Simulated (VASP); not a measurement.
# Si (P6/mmm) in VASP: notebook, part 2 of 2

VASP 6.6.1. Earlier steps stand in the parts before.

## (4) Relaxation of cell and atoms, PBEsol, target pressure 15.8 GPa, at which the enthalpy is minimised

This run uses another cell than the first one, of 14.67 Å³/atom, 1.110 times its volume.

File INCAR:

```
SYSTEM = Si
PREC = Accurate ; ENCUT = 500
EDIFF = 1E-7 ; ISMEAR = 0
SIGMA = 0.1 ; LREAL = .False.
LASPH = .True. ; NELM = 120
ALGO = Normal ; ISIF = 3
LWAVE = .False. ; LCHARG = .False.
GGA = PS ; IBRION = 2
NSW = 80 ; EDIFFG = -0.05
PSTRESS = 158.0 ; GGA_COMPAT = .False.
NELMIN = 4
```

File KPOINTS:

```
regular mesh
0
Gamma
  9 9 8
  0 0 0
```

File POSCAR:

```
Si
1.0
    2.6205428149      0.0000000000      0.0000000000
   -1.3102714075      2.2694566494      0.0000000000
    0.0000000000      0.0000000000      2.4663543900
Si
1
Direct
    0.0000000000      0.0000000000      0.0000000000
```

Potentials or basis: VASP PAW PBE potentials, release 64 (Si).

The run is started by

```bash
$ cat potpaw_PBE.64/Si/POTCAR > POTCAR
$ mpirun -np 1 vasp_std > vasp.out
```

OUTCAR:

```text
SYSTEM = Si
   PREC = Accurate
   ENCUT = 500
   EDIFF = 1E-7
   ISMEAR = 0
   LREAL = .False.
   LASPH = .True.
   NELM = 120
   ISIF = 3
   GGA = PS
   IBRION = 2
   NSW = 80
   EDIFFG = -0.05
   PSTRESS = 158.0
   NELMIN = 4

 ion  position               nearest neighbor table
   1  0.000  0.000  0.000-

  LATTYP: Found a hexagonal cell.
 ALAT       =     2.6205428149
 C/A-ratio  =     0.9411616463

  Lattice vectors:

 A1 = (   2.6205428149,   0.0000000000,   0.0000000000)
 A2 = (  -1.3102714075,   2.2694566494,   0.0000000000)
 A3 = (   0.0000000000,   0.0000000000,   2.4663543900)

Analysis of symmetry for initial positions (statically):
=====================================================================
 Subroutine PRICEL returns:
 Original cell was already a primitive cell.

 Routine SETGRP: Setting up the symmetry group for a
 hexagonal supercell.

 Subroutine GETGRP returns: Found 24 space group operations
 (whereof 24 operations were pure point group operations)
 out of a pool of 24 trial point group operations.

The static configuration has the point symmetry D_6h.

Analysis of symmetry for dynamics (positions and initial velocities):
=====================================================================
 Subroutine PRICEL returns:
 Original cell was already a primitive cell.

 Routine SETGRP: Setting up the symmetry group for a
 hexagonal supercell.

 Subroutine GETGRP returns: Found 24 space group operations
 (whereof 24 operations were pure point group operations)
 out of a pool of 24 trial point group operations.

The dynamic configuration has the point symmetry D_6h.

 Subroutine INISYM returns: Found 24 space group operations
 (whereof 24 operations are pure point group operations),
 and found     1 'primitive' translations

----------------------------------------------------------------------------------------

                                     Primitive cell

  volume of cell :      14.6679

  direct lattice vectors                    reciprocal lattice vectors
     2.620542815  0.000000000  0.000000000     0.381600329  0.220317053  0.000000000
    -1.310271407  2.269456649  0.000000000     0.000000000  0.440634105  0.000000000
[... 88 lines left out ...]
   NFREE  =      1    steps in history (QN), initial steepest desc. (CG)
   ISIF   =      3    stress and relaxation
   ISYM   =      2    0-nonsym 1-usesym 2-fastsym
   POTIM  = 0.5000    time-step for ionic-motion
   TEBEG  =    0.0;   TEEND  =   0.0 temperature during run
   PSTRESS=  158.0 pullay stress
   NELECT =       4.0000    total number of electrons
   NUPDOWN=      -1.0000    fix difference up-down
   EMIN   =  10.00;   EMAX   =-10.00  energy-range for DOS
   EFERMI =   0.00;   METHOD = LEGACY
   ISMEAR =     0;   SIGMA  =   0.10  broadening in eV -4-tet -1-fermi 0-gaus
   EFERMI_NEDOS =   21; number of points for ismear=-14 and -15
   IALGO  =     38    algorithm
   IMIX   =      4    mixing-type and parameters
     AMIX     =   0.40;   BMIX     =  1.00
     AMIX_MAG =   1.60;   BMIX_MAG =  1.00
  volume/ion in A,a.u.               =      14.67        98.98
  Fermi-wavevector in a.u.,A,eV,Ry     =   1.061627  2.006184 15.334472  1.127052
  Thomas-Fermi vector in A             =   2.197050
   LORBIT       =      0    0 simple, 1 ext, 2 COOP (PROOUT), +10 PAW based schemes
   GGA     = PS    functional components
   LHFCALC =     F    Hartree Fock is set to
   AEXX    =    0.0000 exact exchange contribution
   IVDW    =     0    specifies the selected vdW correction
   LEPSILON=     F    determine dielectric tensor
   LRPA    =     F    only Hartree local field effects (RPA)
 conjugate gradient relaxation of ions
 non-spin polarized calculation
 Gauss-broadening in eV      SIGMA  =   0.10
  energy-cutoff  :      500.00
  volume of cell :       14.67
 maximum number of plane-waves:       393
 NGX is ok and might be reduce to    20
   NGX =  9   NGY =  9   NGZ =  9

--------------------------------------- Ionic step        1  -------------------------------------------

 number of electron       4.0000000 magnetization

 Free energy of the ion-electron system (eV)
  ---------------------------------------------------
  ext. energy  EPLUGINS =         0.00000000
  ---------------------------------------------------
  free energy    TOTEN  =        -5.52618970 eV

  energy without entropy =       -5.52357200  energy(sigma->0) =       -5.52488085

 E-fermi :   9.7403     XC(G=0): -11.1344

 val. band max:        9.7365754249   @ k =   0.3333   0.2222   0.5000
 cond. band min:       9.7882580549   @ k =   0.2222   0.1111   0.0000
 fundamental gap:      0.0516826300
 Fermi energy:         9.7403412041

 k-point     1 :       0.0000    0.0000    0.0000
  band No.  band energies     occupation
      1      -4.5008      2.00000
      2      17.1637      0.00000
      3      17.6315      0.00000
      4      20.0020      0.00000
      5      20.0020      0.00000
      6      21.9132      0.00000
[... 428 lines left out ...]
--------------------------------------- Ionic step        7  -------------------------------------------

 number of electron       4.0000000 magnetization

 Free energy of the ion-electron system (eV)
  ---------------------------------------------------
  ext. energy  EPLUGINS =         0.00000000
  ---------------------------------------------------
  free energy    TOTEN  =        -5.45926772 eV

  energy without entropy =       -5.45667166  energy(sigma->0) =       -5.45796969

 E-fermi :  11.1616     XC(G=0): -11.5595

 val. band max:       10.7450627708   @ k =   0.2222   0.0000   0.2500
 cond. band min:      11.1805742344   @ k =   0.2222   0.1111   0.2500
 fundamental gap:      0.4355114636
 Fermi energy:        11.1616159853

 k-point     1 :       0.0000    0.0000    0.0000
  band No.  band energies     occupation
      1      -4.0573      2.00000
      2      18.5549      0.00000
      3      19.4888      0.00000
      4      22.8277      0.00000
      5      22.8277      0.00000
      6      23.8682      0.00000
[... 239 lines left out ...]
  energy  without entropy=       -5.4566716640  energy(sigma->0) =       -5.45796969

  enthalpy is  TOTEN    =        -4.1571783973 eV   P V=        1.3020893241

 reached required accuracy - stopping structural energy minimisation
```

CONTCAR:

```text
Si
   1.00000000000000
     2.5219433975572292   -0.0000000000014785   -0.0000000000000000
    -1.2609716988280137    2.1840670491834442   -0.0000000000000000
     0.0000000000000000   -0.0000000000000000    2.3971376425861979
  Si
     1
Direct
     0.0000000000000000    0.0000000000000000    0.0000000000000000

  0.00000000E+00  0.00000000E+00  0.00000000E+00
```

Wall time 6.4 s (1 thread of Intel Xeon 6975P-C (Granite Rapids), shared host); peak memory 0.12 GiB.

Results:

- Free energy: -5.4593 eV
- Relaxed volume: 13.20 Å³/atom
- Relaxed cell: a = 2.522 Å, b = 2.522 Å, c = 2.397 Å, α = 90.00°, β = 90.00°, γ = 120.00°
- Space group after relaxing (to 0.05 Å): P6/mmm (No. 191)
- Energy change on relaxing (the enthalpy is what falls): +66.9 meV/atom
- Ionic steps: 7
- Pressure after relaxing: 16.2 GPa
- Band gap on the k mesh: zero (band 2 reaches 18.55 eV, above the bottom of band 3 at 5.94 eV)

The path:
| step | energy change (eV) | largest force (eV/Å) | pressure (GPa) | volume (Å³) |
| --- | --- | --- | --- | --- |
| 1 | 0.0000 | 0.0000 | 0.14 | 14.67 |
| 2 | 0.3078 | 0.0000 | 42.29 | 11.83 |
| 3 | 0.0617 | 0.0000 | 15.43 | 13.26 |
| 4 | 0.0644 | 0.0000 | 15.82 | 13.23 |
| 5 | 0.0672 | 0.0000 | 16.22 | 13.20 |
| 6 | 0.0674 | 0.0000 | 16.15 | 13.20 |
| 7 | 0.0669 | 0.0000 | 16.17 | 13.20 |

Final structure:
```yaml
crystal:
  lattice:
    - [2.52194, 0.00000, 0.00000]
    - [-1.26097, 2.18407, 0.00000]
    - [0.00000, 0.00000, 2.39714]
  atoms:
    - { symbol: Si, position: [0.00000, 0.00000, 0.00000] }
```

Levels at points of the mesh, in eV from the Fermi level:
```csv
k point,band 1,band 2,band 3,band 4,band 5,band 6
"(0.00, 0.00, 0.00)",-15.22,7.39,8.33,11.67,11.67,12.71
"(0.00, 0.00, 0.50)",-9.90,-8.10,15.62,15.62,15.76,15.76
```

Caveat: the cell is relaxed towards a set pressure, so the enthalpy falls and the energy may rise; the PAW data sets were made with another functional, which shifts forces and pressure a little.

## (5) Overview

```csv
task,cell,gap on the mesh (eV),pressure (GPa)
single point,"a = 2.523, b = 2.523, c = 2.397 Å, angles 90.0, 90.0, 120.0°, 1 atom",none,16.0
relaxation of cell and atoms,"relaxed to 15.8 GPa from a = 2.523, b = 2.523, c = 2.397 Å, angles 90.0, 90.0, 120.0°, 1 atom",none,16.0
relaxation of cell and atoms,"relaxed to 15.8 GPa from a = 2.621, b = 2.621, c = 2.466 Å, angles 90.0, 90.0, 120.0°, 1 atom",none,16.2
```

Alike in all rows: level PBEsol; potentials or basis VASP PAW PBE potentials, release 64 (Si); no spin polarisation; k mesh 9 × 9 × 8; cutoff (eV) 500; smearing gaussian 0.1 eV.

Caveats: the PAW data sets were made with another functional, which shifts forces and pressure a little; the cell is relaxed towards a set pressure, so the enthalpy falls and the energy may rise (some runs); the relaxation stopped at its first step, so nothing moved (some runs).

Total energies depend on the potentials used, so only differences within one code and one set of settings carry meaning.
